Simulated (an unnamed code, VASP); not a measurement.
# SiC (Moissanite) in two plane-wave programs

One calculation is typed for both programs; each brings its own data sets. How far apart do they land? The cell is taken from a series of runs on this material, whose earlier steps may have relaxed, scaled, displaced or heated it; both programs get it as it stands.

Main program and level: unnamed code; plane waves, with VASP 6.6.1 beside it; PBEsol.

## Step 1: Set-up

The structure is hexagonal, space group P6_3mc (No. 186). The conventional cell has a = 3.079 Å, b = 3.079 Å, c = 15.105 Å, α = 90.00°, β = 90.00°, γ = 120.00°. Nearest to Si lie 4 C at 1.89 Å. Si has 4 C at 1.88 to 1.89 Å nearest. Nearest to C lie 4 Si at 1.89 Å. C has 4 Si at 1.88 to 1.89 Å nearest. Nearest to C lie 4 Si at 1.88 to 1.89 Å. Farther neighbours are not listed.

Structure file:

```xyz
12
Lattice="3.0791 0.0000 0.0000 -1.5395 2.6666 0.0000 0.0000 0.0000 15.1053" Properties=species:S:1:pos:R:3 pbc="T T T"
Si    0.0000    0.0000   15.1012
Si    0.0000    0.0000    7.5485
Si    0.0000    1.7777    2.5152
Si    1.5395    0.8889   10.0679
Si    1.5395    0.8889    5.0302
Si    0.0000    1.7777   12.5828
C     0.0000    1.7777    0.6269
C     1.5395    0.8889    8.1795
C     1.5395    0.8889    3.1418
C     0.0000    1.7777   10.6944
C     0.0000    0.0000    5.6548
C     0.0000    0.0000   13.2074
```

## Step 2: VASP: dielectric response, PBEsol, pair 1

The response to a field tests empty states and converges slowly with the mesh.

Lines of VASP's logs that name or quote its potential files are left out.

INCAR reads:

```
SYSTEM = SiC
PREC = Accurate
ENCUT = 520
EDIFF = 1E-08
NELM = 120
ISMEAR = 0
SIGMA = 0.01
LREAL = .FALSE.
ALGO = Normal
GGA = PS
NBANDS = 36
LORBIT = 11
LWAVE = .FALSE.
LCHARG = .FALSE.
ISIF = 2
LEPSILON = .TRUE.
LASPH = .TRUE.
GGA_COMPAT = .FALSE.
EFERMI = MIDGAP
KPAR = 2
```

POSCAR reads:

```
SiC
1.0
    3.0790798945      0.0000000000      0.0000000000
   -1.5395399473      2.6665614089      0.0000000000
    0.0000000000      0.0000000000     15.1052693433
Si C
6 6
Direct
    0.0000000000      0.0000000000      0.9997277042
    0.0000000000      0.0000000000      0.4997277042
    0.3333333333      0.6666666667      0.1665140394
    0.6666666667      0.3333333333      0.6665140394
    0.6666666667      0.3333333333      0.3330087302
    0.3333333333      0.6666666667      0.8330087302
    0.3333333333      0.6666666667      0.0415010119
    0.6666666667      0.3333333333      0.5415010119
    0.6666666667      0.3333333333      0.2079919019
    0.3333333333      0.6666666667      0.7079919019
    0.0000000000      0.0000000000      0.3743566124
    0.0000000000      0.0000000000      0.8743566124
```

KPOINTS reads:

```
Automatic mesh
0
Gamma
7 7 2
0 0 0
```

The projector-augmented-wave data sets are Si and C (PBE family, release 64).

Launch:

```sh
$ mpirun -np 2 vasp_std
```

Numbers of over 12 decimals in the logs are rounded to 6 here.

Log:

```text
[banner, memory and clock lines left out]
running    2 mpi-ranks, on    1 nodes
 distrk:  each k-point on    1 cores,    2 groups
 distr:  one band on    1 cores,    1 groups

 POSCAR found type information on POSCAR SiC
 POSCAR found :  2 types and      12 ions
|                                                                             |
|               ----> ADVICE to this user running VASP <----                  |
|                                                                             |
|     You enforced a specific xc type in the INCAR file but a different       |
|     [... a line on the potential file left out ...]
|     I HOPE YOU KNOW WHAT YOU ARE DOING!                                     |
|                                                                             |

 LDA part: xc-table for (Slater+PW92), standard interpolation
 POSCAR, INCAR and KPOINTS ok, starting setup
 FFT: planning ... GRIDC
 FFT: planning ... GRID_SOFT
 FFT: planning ... GRID
 WAVECAR not read
 entering main loop
       N       E                     dE             d eps       ncg     rms          rms(c)
DAV:   1     0.115756292558E+03    0.11576E+03   -0.21709E+04  1152   0.119E+03
DAV:   2    -0.944547966737E+02   -0.21021E+03   -0.19575E+03  1504   0.211E+02
DAV:   3    -0.106120606974E+03   -0.11666E+02   -0.11581E+02  1520   0.470E+01
DAV:   4    -0.106295002424E+03   -0.17440E+00   -0.17408E+00  1440   0.652E+00
DAV:   5    -0.106298738198E+03   -0.37358E-02   -0.37323E-02  1496   0.907E-01    0.214E+01
DAV:   6    -0.959344649625E+02    0.10364E+02   -0.29654E+01  1420   0.200E+01    0.977E+00
DAV:   7    -0.955788433761E+02    0.35562E+00   -0.30285E+00  1552   0.662E+00    0.398E+00
DAV:   8    -0.955035081381E+02    0.75335E-01   -0.20778E-01  1392   0.180E+00    0.118E+00
DAV:   9    -0.954934214710E+02    0.10087E-01   -0.25527E-02  1448   0.700E-01    0.168E-01
DAV:  10    -0.954937478935E+02   -0.32642E-03   -0.15353E-03  1452   0.175E-01    0.848E-02
DAV:  11    -0.954937720826E+02   -0.24189E-04   -0.11311E-04  1456   0.589E-02    0.143E-02
DAV:  12    -0.954937712468E+02    0.83574E-06   -0.77849E-06  1444   0.124E-02    0.747E-03
DAV:  13    -0.954937718104E+02   -0.56354E-06   -0.12230E-06  1456   0.447E-03    0.266E-03
DAV:  14    -0.954937717745E+02    0.35900E-07   -0.11000E-07  1452   0.170E-03    0.137E-03
DAV:  15    -0.954937718520E+02   -0.77565E-07   -0.30466E-08  1168   0.818E-04    0.508E-04
DAV:  16    -0.954937718922E+02   -0.40134E-07   -0.16429E-09   876   0.224E-04    0.366E-04
DAV:  17    -0.954937718741E+02    0.18033E-07   -0.27612E-09   888   0.235E-04    0.477E-05
DAV:  18    -0.954937718745E+02   -0.33288E-09   -0.34799E-10   872   0.110E-04
   1 F= -.95493772E+02 E0= -.95493772E+02  d E =0.000000E+00
 Linear response reoptimize wavefunctions to high precision
DAV:   1    -0.954937718758E+02   -0.13006E-08   -0.10109E-10   864   0.468E-05
DAV:   2    -0.954937718757E+02    0.27285E-10   -0.19632E-11   852   0.230E-05
 Linear response G [H, r] |phi>, progress :
  Direction:   1
       N       E                     dE             d eps       ncg     rms
RMM:   1    -0.229523864509E+03   -0.22952E+03    0.19746E+01  2969   0.750E+01
RMM:   2    -0.155108244460E+03    0.74416E+02   -0.23231E+01  2006   0.219E+01
RMM:   3    -0.155336072398E+03   -0.22783E+00   -0.44854E-01  2099   0.286E+00
RMM:   4    -0.155339778270E+03   -0.37059E-02   -0.16710E-02  2201   0.504E-01
RMM:   5    -0.155339923161E+03   -0.14489E-03   -0.23955E-03  2191   0.107E-01
RMM:   6    -0.155339830752E+03    0.92408E-04   -0.21035E-04  2265   0.321E-02
RMM:   7    -0.155339837380E+03   -0.66279E-05    0.19115E-03  2284   0.154E-02
RMM:   8    -0.155339816869E+03    0.20511E-04    0.22878E-03  2330   0.117E-02
RMM:   9    -0.155339790310E+03    0.26560E-04    0.23115E-03  2342   0.108E-02
RMM:  10    -0.155339791049E+03   -0.73983E-06    0.21972E-03  2240   0.106E-02
RMM:  11    -0.155339786430E+03    0.46199E-05    0.28114E-03  2132   0.105E-02
RMM:  12    -0.155339802116E+03   -0.15687E-04    0.24420E-03  2164   0.104E-02
 Linear response G [H, r] |phi>, progress :
  Direction:   2
       N       E                     dE             d eps       ncg     rms
RMM:   1    -0.263487733088E+03   -0.26349E+03   -0.45880E+02  2873   0.720E+01
RMM:   2    -0.196994843849E+03    0.66493E+02   -0.19330E+01  1996   0.205E+01
RMM:   3    -0.197202524396E+03   -0.20768E+00   -0.34047E-01  2065   0.254E+00
RMM:   4    -0.197206853556E+03   -0.43292E-02   -0.88408E-03  2179   0.417E-01
RMM:   5    -0.197207052342E+03   -0.19879E-03   -0.69398E-04  2173   0.804E-02
RMM:   6    -0.197207050841E+03    0.15008E-05   -0.22895E-04  2225   0.226E-02
RMM:   7    -0.197207050163E+03    0.67819E-06    0.92484E-05  2257   0.114E-02
RMM:   8    -0.197207053699E+03   -0.35362E-05    0.62783E-05  2299   0.933E-03
RMM:   9    -0.197207055969E+03   -0.22697E-05   -0.39960E-05  2310   0.899E-03
RMM:  10    -0.197207055820E+03    0.14862E-06    0.14204E-03  2184   0.897E-03
RMM:  11    -0.197207060417E+03   -0.45965E-05    0.44659E-05  2125   0.884E-03
 Linear response G [H, r] |phi>, progress :
  Direction:   3
       N       E                     dE             d eps       ncg     rms
RMM:   1    -0.335822845126E+03   -0.33582E+03   -0.68147E+02  3039   0.797E+01
[...]
dielectric tensor                  component  1 :     6.178    -2.498     0.000
 Linear response to external field (no local field effect), progress :
  Direction:   2
       N       E                     dE             d eps       ncg     rms          rms(c)
RMM:   1    -0.270900216373E+01   -0.27090E+01   -0.11443E+01  2242   0.456E+00
RMM:   2    -0.277714196047E+01   -0.68140E-01   -0.31167E-02  1994   0.681E-01
RMM:   3    -0.277775596800E+01   -0.61401E-03   -0.82480E-04  2050   0.785E-02
RMM:   4    -0.277777867932E+01   -0.22711E-04   -0.29834E-05  2109   0.144E-02
RMM:   5    -0.277777959665E+01   -0.91733E-06   -0.29310E-06  2121   0.303E-03
RMM:   6    -0.277777965838E+01   -0.61729E-07   -0.17540E-06  2018   0.117E-03
RMM:   7    -0.277777966216E+01   -0.37859E-08   -0.17435E-06  1737   0.830E-04
RMM:   8    -0.277777966323E+01   -0.10630E-08   -0.16770E-06  1640   0.783E-04
RMM:   9    -0.277777966088E+01    0.23491E-08   -0.24751E-06  1607   0.777E-04
RMM:  10    -0.277777966199E+01   -0.11111E-08   -0.94572E-07  1624   0.778E-04
 change of polarisation eV/A/(eV/A) component  2 :    -1.712     5.556     0.000
 dielectric tensor                  component  2 :    -2.498     9.106     0.000
 Linear response to external field (no local field effect), progress :
  Direction:   3
       N       E                     dE             d eps       ncg     rms          rms(c)
RMM:   1    -0.220698771768E+01   -0.22070E+01   -0.91180E+00  2280   0.418E+00
RMM:   2    -0.227779885460E+01   -0.70811E-01   -0.28434E-02  1971   0.631E-01
RMM:   3    -0.227838679783E+01   -0.58794E-03   -0.76671E-04  2037   0.716E-02
RMM:   4    -0.227840828082E+01   -0.21483E-04   -0.28255E-05  2093   0.130E-02
RMM:   5    -0.227840908634E+01   -0.80551E-06   -0.33418E-06  2100   0.269E-03
RMM:   6    -0.227840913413E+01   -0.47797E-07   -0.22091E-06  1943   0.105E-03
RMM:   7    -0.227840913551E+01   -0.13807E-08   -0.21372E-06  1648   0.759E-04
RMM:   8    -0.227840913648E+01   -0.96763E-09   -0.21404E-06  1601   0.717E-04
RMM:   9    -0.227840913373E+01    0.27499E-08   -0.21688E-06  1556   0.710E-04
RMM:  10    -0.227840915818E+01   -0.24443E-07   -0.32305E-06  1585   0.711E-04
 change of polarisation eV/A/(eV/A) component  3 :    -0.000    -0.000     4.557
 dielectric tensor                  component  3 :    -0.000    -0.000     7.649
 Linear response to external field, progress :
  Direction:   1
       N       E                     dE             d eps       ncg     rms          rms(c)
RMM:   1    -0.221495388831E+01   -0.22150E+01   -0.91045E+00  4491   0.431E+00
RMM:   2    -0.227553082368E+01   -0.60577E-01   -0.27554E-02  3980   0.653E-01    0.214E+00
RMM:   3    -0.222280549436E+01    0.52725E-01   -0.49585E-02  4013   0.801E-01    0.126E+00
RMM:   4    -0.229635954950E+01   -0.73554E-01   -0.64563E-02  4083   0.921E-01    0.183E-01
RMM:   5    -0.230559086280E+01   -0.92313E-02   -0.21144E-03  4137   0.203E-01    0.190E-02
RMM:   6    -0.230660295928E+01   -0.10121E-02   -0.34957E-05  4282   0.226E-02    0.964E-03
RMM:   7    -0.230699504264E+01   -0.39208E-03   -0.46787E-06  4221   0.706E-03    0.146E-03
RMM:   8    -0.230709756339E+01   -0.10252E-03   -0.40039E-06  4316   0.238E-03    0.489E-04
RMM:   9    -0.230708967012E+01    0.78933E-05   -0.45779E-06  4314   0.122E-03    0.578E-05
RMM:  10    -0.230709128835E+01   -0.16182E-05   -0.35136E-06  4077   0.824E-04    0.311E-05
RMM:  11    -0.230709071985E+01    0.56850E-06   -0.40191E-06  3579   0.779E-04    0.982E-06
 change of polarisation eV/A/(eV/A) component  1 :     4.347    -1.064    -0.000
 dielectric tensor                  component  1 :     7.343    -1.553    -0.000
 Linear response to external field, progress :
  Direction:   2
       N       E                     dE             d eps       ncg     rms          rms(c)
RMM:   1    -0.221669029421E+01   -0.22167E+01   -0.91219E+00  4544   0.424E+00
RMM:   2    -0.227554393722E+01   -0.58854E-01   -0.26866E-02  3971   0.639E-01    0.214E+00
RMM:   3    -0.222282710186E+01    0.52717E-01   -0.49519E-02  4029   0.800E-01    0.126E+00
RMM:   4    -0.229636964759E+01   -0.73543E-01   -0.64606E-02  4088   0.921E-01    0.183E-01
RMM:   5    -0.230554312599E+01   -0.91735E-02   -0.21112E-03  4143   0.202E-01    0.191E-02
RMM:   6    -0.230660448018E+01   -0.10614E-02   -0.36461E-05  4293   0.229E-02    0.970E-03
RMM:   7    -0.230698549946E+01   -0.38102E-03   -0.43959E-06  4239   0.697E-03    0.140E-03
RMM:   8    -0.230709483907E+01   -0.10934E-03   -0.21353E-06  4328   0.237E-03    0.512E-04
RMM:   9    -0.230708801275E+01    0.68263E-05   -0.28960E-06  4315   0.117E-03    0.880E-05
RMM:  10    -0.230708913031E+01   -0.11176E-05   -0.18730E-06  4145   0.812E-04    0.325E-05
RMM:  11    -0.230708882134E+01    0.30896E-06   -0.65965E-07  3667   0.761E-04    0.144E-05
RMM:  12    -0.230708890684E+01   -0.85492E-07   -0.18505E-06  3063   0.742E-04    0.406E-06
 change of polarisation eV/A/(eV/A) component  2 :    -1.063     4.347     0.000
 dielectric tensor                  component  2 :    -1.551     7.343     0.000
 Linear response to external field, progress :
  Direction:   3
       N       E                     dE             d eps       ncg     rms          rms(c)
RMM:   1    -0.220698771768E+01   -0.22070E+01   -0.91180E+00  2280   0.418E+00
RMM:   2    -0.227779814528E+01   -0.70810E-01   -0.28427E-02  1971   0.631E-01    0.213E+00
RMM:   3    -0.222690278874E+01    0.50895E-01   -0.46454E-02  1987   0.783E-01    0.125E+00
RMM:   4    -0.229999328648E+01   -0.73090E-01   -0.60957E-02  2037   0.904E-01    0.181E-01
RMM:   5    -0.230888904383E+01   -0.88958E-02   -0.19964E-03  2063   0.195E-01    0.240E-02
RMM:   6    -0.231009671297E+01   -0.12077E-02   -0.35825E-05  2142   0.242E-02    0.101E-02
RMM:   7    -0.231034389387E+01   -0.24718E-03   -0.32264E-06  2135   0.548E-03    0.345E-03
RMM:   8    -0.231062738057E+01   -0.28349E-03   -0.23498E-06  2159   0.335E-03    0.439E-04
RMM:   9    -0.231062982656E+01   -0.24460E-05   -0.18513E-06  2167   0.101E-03    0.159E-04
RMM:  10    -0.231063463844E+01   -0.48119E-05   -0.19178E-06  2111   0.740E-04    0.418E-05
RMM:  11    -0.231063477410E+01   -0.13565E-06   -0.12729E-06  1894   0.674E-04    0.148E-05
RMM:  12    -0.231063480477E+01   -0.30671E-07   -0.28782E-06  1600   0.654E-04    0.427E-06
 change of polarisation eV/A/(eV/A) component  3 :    -0.000    -0.000     4.357
 dielectric tensor                  component  3 :    -0.000    -0.000     7.358
 Born effective charges drift removed
```

OUTCAR, selected parts (step 2):

```text
ion  position               nearest neighbor table
   1  0.000  0.000  1.000-   7 1.89   7 1.89   7 1.89  12 1.89   6 3.08   6 3.08   6 3.08   3 3.08
                             3 3.08   3 3.08
   2  0.000  0.000  0.500-   8 1.89   8 1.89   8 1.89  11 1.89   5 3.08   5 3.08   5 3.08   4 3.08
                             4 3.08   4 3.08
   3  0.333  0.667  0.167-   9 1.88   9 1.88   9 1.88   7 1.89   5 3.08   5 3.08   5 3.08   1 3.08
                             1 3.08   1 3.08
   4  0.667  0.333  0.667-  10 1.88  10 1.88  10 1.88   8 1.89   6 3.08   6 3.08   6 3.08   2 3.08
                             2 3.08   2 3.08
   5  0.667  0.333  0.333-  11 1.88  11 1.88  11 1.88   9 1.89   3 3.08   3 3.08   3 3.08   2 3.08
                             2 3.08   2 3.08
   6  0.333  0.667  0.833-  12 1.88  12 1.88  12 1.88  10 1.89   4 3.08   4 3.08   4 3.08   1 3.08
                             1 3.08   1 3.08
   7  0.333  0.667  0.042-   1 1.89   1 1.89   1 1.89   3 1.89
   8  0.667  0.333  0.542-   2 1.89   2 1.89   2 1.89   4 1.89
   9  0.667  0.333  0.208-   3 1.88   3 1.88   3 1.88   5 1.89
  10  0.333  0.667  0.708-   4 1.88   4 1.88   4 1.88   6 1.89
  11  0.000  0.000  0.374-   5 1.88   5 1.88   5 1.88   2 1.89
  12  0.000  0.000  0.874-   6 1.88   6 1.88   6 1.88   1 1.89

  LATTYP: Found a hexagonal cell.
 ALAT       =     3.0790798945
 C/A-ratio  =     4.9057737574

 Subroutine GETGRP returns: Found 12 space group operations
 (whereof  6 operations were pure point group operations)

The static configuration has the point symmetry C_3v.
 The point group associated with its full space group is C_6v.

 Found     16 irreducible k-points:

   k-points           NKPTS =     16   k-points in BZ     NKDIM =     16   number of bands    NBANDS=     36

   dimension x,y,z NGX =    24 NGY =   24 NGZ =  112
   dimension x,y,z NGXF=    48 NGYF=   48 NGZF=  224

   ENCUT  =  520.0 eV  38.22 Ry    6.18 a.u.   5.73  5.73 28.09*2*pi/ulx,y,z

   NELECT =      48.0000    total number of electrons

 k-points in reciprocal lattice and weights: Automatic mesh
   0.00000000  0.00000000  0.00000000       0.010
   0.14285714  0.00000000  0.00000000       0.061
   0.28571429  0.00000000  0.00000000       0.061
   0.42857143  0.00000000  0.00000000       0.061
   0.14285714  0.14285714  0.00000000       0.061
   0.28571429  0.14285714  0.00000000       0.122
   0.42857143  0.14285714  0.00000000       0.061
   0.28571429  0.28571429  0.00000000       0.061
   0.00000000  0.00000000  0.50000000       0.010
[...]
0.42857143  0.14285714  0.50000000       0.061
   0.28571429  0.28571429  0.50000000       0.061

 average (electrostatic) potential at core
       1 -80.1422       2 -80.1422       3 -80.0932       4 -80.0932       5 -80.0765
       6 -80.0765       7 -44.9849       8 -44.9849       9 -44.9230      10 -44.9230
      11 -44.9093      12 -44.9093

  Total        0.2730225      0.2730225      0.2668030     -0.0000000      0.0000000      0.0000000
  in kB        3.5270206      3.5270206      3.4466742     -0.0000000      0.0000000      0.0000000
  external PRESSURE =       3.5002385 kB  Pullay stress =       0.0000000 kB

  energy-cutoff  :      520.00
  volume of cell :      124.02
      direct lattice vectors                 reciprocal lattice vectors
     3.079079894  0.000000000  0.000000000     0.324772346  0.187507401  0.000000000
    -1.539539947  2.666561409  0.000000000     0.000000000  0.375014802  0.000000000
     0.000000000  0.000000000 15.105269343     0.000000000  0.000000000  0.066202063

 POSITION                                       TOTAL-FORCE (eV/Angst)
 -----------------------------------------------------------------------------------
      0.00000      0.00000     15.10116         0.000000      0.000000     -0.001672
      0.00000      0.00000      7.54852         0.000000     -0.000000     -0.001672
     -0.00000      1.77771      2.51524        -0.000000      0.000000     -0.002555
      1.53954      0.88885     10.06787         0.000000     -0.000000     -0.002555
      1.53954      0.88885      5.03019        -0.000000      0.000000     -0.003846
     -0.00000      1.77771     12.58282         0.000000     -0.000000     -0.003846
     -0.00000      1.77771      0.62688         0.000000     -0.000000      0.002037
      1.53954      0.88885      8.17952        -0.000000      0.000000      0.002037
      1.53954      0.88885      3.14177        -0.000000      0.000000      0.002745
     -0.00000      1.77771     10.69441         0.000000     -0.000000      0.002745
      0.00000      0.00000      5.65476        -0.000000     -0.000000      0.003291
      0.00000      0.00000     13.20739         0.000000      0.000000      0.003291
 -----------------------------------------------------------------------------------
    total drift:                               -0.000000     -0.000000      0.000302

 MACROSCOPIC STATIC DIELECTRIC TENSOR (including local field effects in DFT)
 ------------------------------------------------------
           7.342753    -0.000000     0.000000
          -0.000000     7.342753     0.000000
           0.000000     0.000000     7.357536
 ------------------------------------------------------

 PIEZOELECTRIC TENSOR (including local field effects)  for field in x, y, z        (C/m^2)
          XX          YY          ZZ          XY          YZ          ZX
  --------------------------------------------------------------------------------
  x     0.00000    -0.00000     0.00000     0.00000     0.00000    -0.58259
  y     0.00000    -0.00000    -0.00000    -0.00000    -0.58259     0.00000
  z    -0.53692    -0.53692     1.02905     0.00000     0.00000     0.00000

 BORN EFFECTIVE CHARGES (including local field effects) (in |e|, cummulative output)
 ---------------------------------------------------------------------------------
 ion    1
    1     2.68555    -0.00000     0.00000
    2    -0.00000     2.68555     0.00000
    3     0.00000     0.00000     2.59506
 ion    2
    1     2.68555    -0.00000     0.00000
    2    -0.00000     2.68555    -0.00000
    3     0.00000     0.00000     2.59506
 ion    3
    1     2.72208    -0.00000     0.00000
    2    -0.00000     2.72208     0.00000
    3     0.00000     0.00000     2.78751
 ion    4
    1     2.72208    -0.00000    -0.00000
    2    -0.00000     2.72208     0.00000
    3     0.00000     0.00000     2.78751
 ion    5
    1     2.70048    -0.00000     0.00000
    2    -0.00000     2.70048     0.00000
    3    -0.00000     0.00000     2.87274
 ion    6
    1     2.70048    -0.00000    -0.00000
    2    -0.00000     2.70048     0.00000
    3     0.00000     0.00000     2.87274
 ion    7
    1    -2.68563     0.00000    -0.00000
    2     0.00000    -2.68563     0.00000
    3    -0.00000     0.00000    -2.80764
 ion    8
    1    -2.68563     0.00000     0.00000
    2     0.00000    -2.68563     0.00000
    3     0.00000     0.00000    -2.80764
 ion    9
    1    -2.70381     0.00000     0.00000
    2     0.00000    -2.70381    -0.00000
    3    -0.00000     0.00000    -2.75305
 ion   10
    1    -2.70381     0.00000     0.00000
    2     0.00000    -2.70381     0.00000
    3     0.00000     0.00000    -2.75305
 ion   11
    1    -2.71867     0.00000     0.00000
    2     0.00000    -2.71867     0.00000
    3     0.00000     0.00000    -2.69462
 ion   12
    1    -2.71867     0.00000     0.00000
    2     0.00000    -2.71867    -0.00000
    3    -0.00000     0.00000    -2.69462
```

(Continued in part 2 of 2.)

[Lines on the potential files, build, host, timing and source positions are cut from VASP's logs without a mark.]

[Logs are printed without paths, hosts, clocks, repeated set-up lines and the standing remarks that a program may print on its own settings, such as how far it seeks lower states.]

[Hosts, paths, dates, database ids (printed as entryN), source tags and the programs' standing remarks are cut or masked in the printed files.]

[VASP runs that did not converge can be left out without a line of their own.]
